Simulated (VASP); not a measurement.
# CoTc (P-6m2) in VASP: single point with PBEsol

Aim: the single point of CoTc with PBEsol.

All numbers are computed with VASP 6.6.1; they aren't measurements. Logs are shortened: lines on timing, memory, paths and dates and some standing lists are left out, and cuts for length are marked.

### 1 The cell of the first run

The structure is hexagonal, space group P-6m2 (No. 187). The conventional cell has a = 2.658 Å, b = 2.658 Å, c = 4.133 Å, α = 90.00°, β = 90.00°, γ = 120.00°. Co (site symmetry -6m2) has 6 Tc at 2.57 Å and 6 Co at 2.66 Å within 3.4 Å. Within 3.4 Å of Tc (site symmetry -6m2) lie 6 Co at 2.57 Å and 6 Tc at 2.66 Å.

### 2 Single point, PBEsol, collinear spin, ferromagnetic start

File INCAR:

```
ALGO     = Normal         # electronic algorithm
EDIFF    = 1E-6           # SCF threshold, eV
ENCUT    = 600            # plane-wave cutoff, eV
GGA      = PS             # functional
GGA_COMPAT= False        
ISIF     = 2              # what is computed and relaxed
ISMEAR   = -1             # smearing method
ISPIN    = 2              # spin polarisation
LASPH    = True           # aspherical terms in the spheres
LCHARG   = False          # write CHGCAR
LMAXMIX  = 4              # l up to which the mixer works
LORBIT   = 11             # projections on sites
LREAL    = False          # projectors in reciprocal space
LWAVE    = False          # write WAVECAR
MAGMOM   = 2.5 0          # initial moments
NBANDS   = 22             # bands
NELM     = 200            # most SCF steps
PREC     = Accurate       # precision mode
SIGMA    = 0.1            # smearing width, eV
```

File KPOINTS:

```
k-points
0
Gamma
  6 6 3
```

File POSCAR:

```
CoTc
1.0
    2.6582938800      0.0000000000      0.0000000000
   -1.3291469400      2.3021500308      0.0000000000
    0.0000000000      0.0000000000      4.1326490000
Co Tc
1 1
Direct
    0.0000000000      0.0000000000      0.0000000000
    0.3333333333      0.6666666667      0.5000000000
```

Potentials or basis: VASP PAW PBE potentials, release 64 (Co, Tc_pv).

Run with:

```console
$ cat potpaw_PBE.64/Co/POTCAR potpaw_PBE.64/Tc_pv/POTCAR > POTCAR
$ mpirun -np 1 vasp_std > vasp.out
```

OUTCAR:

```text
EDIFF = 1E-6
   ENCUT = 600
   GGA = PS
   ISIF = 2
   ISMEAR = -1
   ISPIN = 2
   LASPH = True
   LORBIT = 11
   LREAL = False
   NELM = 200
   PREC = Accurate

 ion  position               nearest neighbor table
   1  0.000  0.000  0.000-   2 2.57   2 2.57   2 2.57   2 2.57   2 2.57   2 2.57
   2  0.333  0.667  0.500-   1 2.57   1 2.57   1 2.57   1 2.57   1 2.57   1 2.57

  LATTYP: Found a hexagonal cell.
 ALAT       =     2.6582938800
 C/A-ratio  =     1.5546245775

  Lattice vectors:

 A1 = (   2.6582938800,   0.0000000000,   0.0000000000)
 A2 = (  -1.3291469400,   2.3021500308,   0.0000000000)
 A3 = (   0.0000000000,   0.0000000000,   4.1326490000)

Analysis of symmetry for initial positions (statically):
=====================================================================
 Subroutine PRICEL returns:
 Original cell was already a primitive cell.

 Routine SETGRP: Setting up the symmetry group for a
 hexagonal supercell.

 Subroutine GETGRP returns: Found 12 space group operations
 (whereof 12 operations were pure point group operations)
 out of a pool of 24 trial point group operations.

The static configuration has the point symmetry D_3h.

Analysis of symmetry for dynamics (positions and initial velocities):
=====================================================================
 Subroutine PRICEL returns:
 Original cell was already a primitive cell.

 Routine SETGRP: Setting up the symmetry group for a
 hexagonal supercell.

 Subroutine GETGRP returns: Found 12 space group operations
 (whereof 12 operations were pure point group operations)
 out of a pool of 24 trial point group operations.

The dynamic configuration has the point symmetry D_3h.

Analysis of structural, dynamic, and magnetic symmetry:
=====================================================================
 Subroutine PRICEL returns:
 Original cell was already a primitive cell.

 Routine SETGRP: Setting up the symmetry group for a
 hexagonal supercell.

 Subroutine GETGRP returns: Found 12 space group operations
 (whereof 12 operations were pure point group operations)
 out of a pool of 24 trial point group operations.

The overall configuration has the point symmetry D_3h.

 Subroutine INISYM returns: Found 12 space group operations
 (whereof 12 operations are pure point group operations),
 and found     1 'primitive' translations

----------------------------------------------------------------------------------------

                                     Primitive cell

  volume of cell :      25.2909

  direct lattice vectors                    reciprocal lattice vectors
     2.658293880  0.000000000  0.000000000     0.376181132  0.217188278  0.000000000
    -1.329146940  2.302150031  0.000000000     0.000000000  0.434376555  0.000000000
     0.000000000  0.000000000  4.132649000     0.000000000  0.000000000  0.241975546

  length of vectors
     2.658293880  2.658293880  4.132649000     0.434376555  0.434376555  0.241975546

  position of ions in fractional coordinates (direct lattice)
     0.000000000  0.000000000  0.000000000
     0.333333333  0.666666667  0.500000000

  ion indices of the primitive-cell ions
   primitive index   ion index
                 1           1
                 2           2

----------------------------------------------------------------------------------------

 KPOINTS: k-points

Automatic generation of k-mesh.
 Grid dimensions read from file:
 generate k-points for:    6    6    3

 Generating k-lattice:

  Cartesian coordinates                     Fractional coordinates (reciprocal lattice)
     0.062696855  0.036198046  0.000000000     0.166666667  0.000000000  0.000000000
     0.000000000  0.072396093  0.000000000     0.000000000  0.166666667  0.000000000
     0.000000000  0.000000000  0.080658515     0.000000000  0.000000000  0.333333333

  Length of vectors
     0.072396093  0.072396093  0.080658515

  Shift w.r.t. Gamma in fractional coordinates (k-lattice)
     0.000000000  0.000000000  0.000000000

 Subroutine IBZKPT returns following result:
 ===========================================

 Found     14 irreducible k-points:

 Following reciprocal coordinates:
            Coordinates               Weight
  0.000000  0.000000  0.000000      1.000000
  0.166667  0.000000  0.000000      6.000000
  0.333333  0.000000  0.000000      6.000000
  0.500000  0.000000  0.000000      3.000000
  0.166667  0.166667  0.000000      6.000000
  0.333333  0.166667  0.000000     12.000000
  0.333333  0.333333  0.000000      2.000000
  0.000000  0.000000  0.333333      2.000000
  0.166667  0.000000  0.333333     12.000000
  0.333333  0.000000  0.333333     12.000000
  0.500000  0.000000  0.333333      6.000000
  0.166667  0.166667  0.333333     12.000000
  0.333333  0.166667  0.333333     24.000000
  0.333333  0.333333  0.333333      4.000000
   k-points           NKPTS =     14   k-points in BZ     NKDIM =     14   number of bands    NBANDS=     22
   number of dos      NEDOS =    301   number of ions     NIONS =      2
   total plane-waves  NPLWV =  20736
   dimension x,y,z NGX =    24 NGY =   24 NGZ =   36
   dimension x,y,z NGXF=    48 NGYF=   48 NGZF=   72
   ions per type =               1   1
   NGX,Y,Z   is equivalent  to a cutoff of  15.01, 15.01, 14.48 a.u.
   NGXF,Y,Z  is equivalent  to a cutoff of  30.02, 30.02, 28.96 a.u.
 SYSTEM =  unknown system
   PREC   = accura    normal or accurate (medium, high low for compatibility)
   ISTART =      0    job   : 0-new  1-cont  2-samecut
   ICHARG =      2    charge: 1-file 2-atom 10-const
   ISPIN  =      2    spin polarized calculation?
   LNONCOLLINEAR =      F non collinear calculations
   LSORBIT =      F    spin-orbit coupling
   LASPH  =      T    aspherical Exc in radial PAW
   ENCUT  =  600.0 eV  44.10 Ry    6.64 a.u.   5.31  5.31  8.25*2*pi/ulx,y,z
   NELM   =    200;   NELMIN=  2; NELMDL= -5     # of ELM steps
   EDIFF  = 0.1E-05   stopping-criterion for ELM
   LREAL  =      F    real-space projection
   EDIFFG = 0.1E-04   stopping-criterion for IOM
   NSW    =      0    number of steps for IOM
   IBRION =     -1    ionic relax: 0-MD 1-quasi-New 2-CG
   NFREE  =      0    steps in history (QN), initial steepest desc. (CG)
   ISIF   =      2    stress and relaxation
   ISYM   =      2    0-nonsym 1-usesym 2-fastsym
   POTIM  = 0.5000    time-step for ionic-motion
   TEBEG  =    0.0;   TEEND  =   0.0 temperature during run
   PSTRESS=    0.0 pullay stress
   NELECT =      22.0000    total number of electrons
   NUPDOWN=      -1.0000    fix difference up-down
   EMIN   =  10.00;   EMAX   =-10.00  energy-range for DOS
   EFERMI =   0.00;   METHOD = LEGACY
   ISMEAR =    -1;   SIGMA  =   0.10  broadening in eV -4-tet -1-fermi 0-gaus
   EFERMI_NEDOS =   21; number of points for ismear=-14 and -15
   IALGO  =     38    algorithm
   IMIX   =      4    mixing-type and parameters
     AMIX     =   0.40;   BMIX     =  1.00
     AMIX_MAG =   1.60;   BMIX_MAG =  1.00
  volume/ion in A,a.u.               =      12.65        85.34
  Fermi-wavevector in a.u.,A,eV,Ry     =   1.562766  2.953200 33.228668  2.442238
  Thomas-Fermi vector in A             =   2.665636
   LORBIT       =     11    0 simple, 1 ext, 2 COOP (PROOUT), +10 PAW based schemes
   GGA     = PS    functional components
   LHFCALC =     F    Hartree Fock is set to
   AEXX    =    0.0000 exact exchange contribution
   IVDW    =     0    specifies the selected vdW correction
   LEPSILON=     F    determine dielectric tensor
   LRPA    =     F    only Hartree local field effects (RPA)
 spin polarized calculation
  energy-cutoff  :      600.00
  volume of cell :       25.29
 maximum number of plane-waves:       857
 NGX is ok and might be reduce to    24
   NGX = 11   NGY = 11   NGZ = 17

 number of electron      21.9999999 magnetization      -0.0017114

 number of electron      21.9999999 magnetization       0.0016565

 Free energy of the ion-electron system (eV)
  ---------------------------------------------------
  ext. energy  EPLUGINS =         0.00000000
  ---------------------------------------------------
  free energy    TOTEN  =       -18.84032933 eV

  energy without entropy =      -18.75426425  energy(sigma->0) =      -18.79729679

 E-fermi :  11.3878     XC(G=0): -13.7516

 val. band max:       11.2507922665   @ k =   0.3333   0.1667   0.3333
 cond. band min:      11.4279502969   @ k =   0.1667   0.0000   0.3333
 fundamental gap:      0.1771580304
 Fermi energy:        11.3878276018

 spin component 1

 k-point     1 :       0.0000    0.0000    0.0000
  band No.  band energies     occupation
      1     -27.6769      1.00000
      2     -26.8970      1.00000
      3     -26.8970      1.00000
      4       3.3344      1.00000
      5       6.1411      1.00000
      6       9.7116      1.00000
[... 14 lines left out ...]
     21      33.4832      0.00000
     22      35.1863      0.00000

 k-point     2 :       0.1667    0.0000    0.0000
  band No.  band energies     occupation
      1     -27.6310      1.00000
      2     -27.2179      1.00000
      3     -26.9700      1.00000
      4       4.2516      1.00000
      5       6.8152      1.00000
      6       8.8463      1.00000
[... 14 lines left out ...]
     21      32.6484      0.00000
     22      34.1452      0.00000
[... 258 lines left out ...]
      6       8.0727      1.00000
[... 14 lines left out ...]
     21      31.2356      0.00000
     22      34.5704      0.00000

 k-point    14 :       0.3333    0.3333    0.3333
  band No.  band energies     occupation
      1     -27.7621      1.00000
      2     -27.7553      1.00000
      3     -27.4686      1.00000
      4       7.4370      1.00000
      5       7.5325      1.00000
      6       8.2418      1.00000
[... 14 lines left out ...]
     21      31.0327      0.00000
     22      33.5852      0.00000
 Fermi energy:        11.3878276018

 spin component 2

 k-point     1 :       0.0000    0.0000    0.0000
  band No.  band energies     occupation
      1     -27.6771      1.00000
      2     -26.8971      1.00000
      3     -26.8971      1.00000
      4       3.3343      1.00000
      5       6.1412      1.00000
      6       9.7126      1.00000
[... 14 lines left out ...]
     21      33.4829      0.00000
     22      35.1862      0.00000

 k-point     2 :       0.1667    0.0000    0.0000
  band No.  band energies     occupation
      1     -27.6313      1.00000
      2     -27.2179      1.00000
      3     -26.9700      1.00000
      4       4.2515      1.00000
      5       6.8154      1.00000
      6       8.8469      1.00000
[... 14 lines left out ...]
     21      32.6480      0.00000
     22      34.1452      0.00000
[... 273 lines left out ...]
     21      31.2356      0.00000
     22      34.5703      0.00000

 k-point    14 :       0.3333    0.3333    0.3333
  band No.  band energies     occupation
      1     -27.7622      1.00000
      2     -27.7554      1.00000
      3     -27.4688      1.00000
      4       7.4373      1.00000
      5       7.5328      1.00000
      6       8.2427      1.00000
[... 14 lines left out ...]
     21      31.0327      0.00000
     22      33.5851      0.00000

------------------------ aborting loop because EDIFF is reached ----------------------------------------

  FORCE on cell =-STRESS in cart. coord.  units (eV):
  Direction    XX          YY          ZZ          XY          YZ          ZX
  --------------------------------------------------------------------------------------
  -------------------------------------------------------------------------------------
  Total       -1.8821507     -1.8821507     -1.9815961      0.0000000      0.0000000      0.0000000
  in kB     -119.2339221   -119.2339221   -125.5337712      0.0000000      0.0000000      0.0000000
  external PRESSURE =    -121.3338718 kB  Pullay stress =       0.0000000 kB

 VOLUME and BASIS-vectors are now :
 -----------------------------------------------------------------------------
  energy-cutoff  :      600.00
  volume of cell :       25.29
      direct lattice vectors                 reciprocal lattice vectors
     2.658293880  0.000000000  0.000000000     0.376181132  0.217188278  0.000000000
    -1.329146940  2.302150031  0.000000000     0.000000000  0.434376555  0.000000000
     0.000000000  0.000000000  4.132649000     0.000000000  0.000000000  0.241975546

 POSITION                                       TOTAL-FORCE (eV/Angst)
 -----------------------------------------------------------------------------------
      0.00000      0.00000      0.00000         0.000000      0.000000      0.000000
     -0.00000      1.53477      2.06632        -0.000000      0.000000      0.000000
 -----------------------------------------------------------------------------------
    total drift:                                0.000000     -0.000000     -0.000000

  FREE ENERGIE OF THE ION-ELECTRON SYSTEM (eV)
  ---------------------------------------------------
  free  energy   TOTEN  =       -18.8403293261 eV

  energy  without entropy=      -18.7542642505  energy(sigma->0) =      -18.79729679

 total charge

# of ion       s       p       d       tot
------------------------------------------
    1        0.469   0.515   7.280   8.265
    2        0.495   6.525   5.105  12.125
--------------------------------------------------
tot          0.964   7.040  12.385  20.390

 magnetization (x)

# of ion       s       p       d       tot
------------------------------------------
    1       -0.000  -0.000   0.002   0.002
    2       -0.000  -0.000  -0.000  -0.000
--------------------------------------------------
tot         -0.000  -0.000   0.002   0.002
```

It took 32 s on 1 thread of Intel Xeon 8259CL, shared host; peak memory 0.17 GiB.

Results:

```
Free energy                                           : -18.8403 eV
Pressure                                              : -12.1 GPa
Band gap on the k mesh                                : zero (filled and empty bands overlap)
Net moment                                            : 0.00 μB per cell
Valence electrons inside the program's atomic spheres : Co 8.27; Tc 12.12
```

Stress tensor (GPa, compression positive):
```
-11.92   0.00   0.00
  0.00 -11.92   0.00
  0.00   0.00 -12.55
```

Caveat: the k points lie up to 0.51 Å⁻¹ apart, too coarse for converged energies and pressures of a metal; the moments typed at the start vanished in this run; the PAW data sets were made with another functional, which shifts forces and pressure a little.

The gap in the log of VASP goes by the Fermi energy; the results here count the filled bands.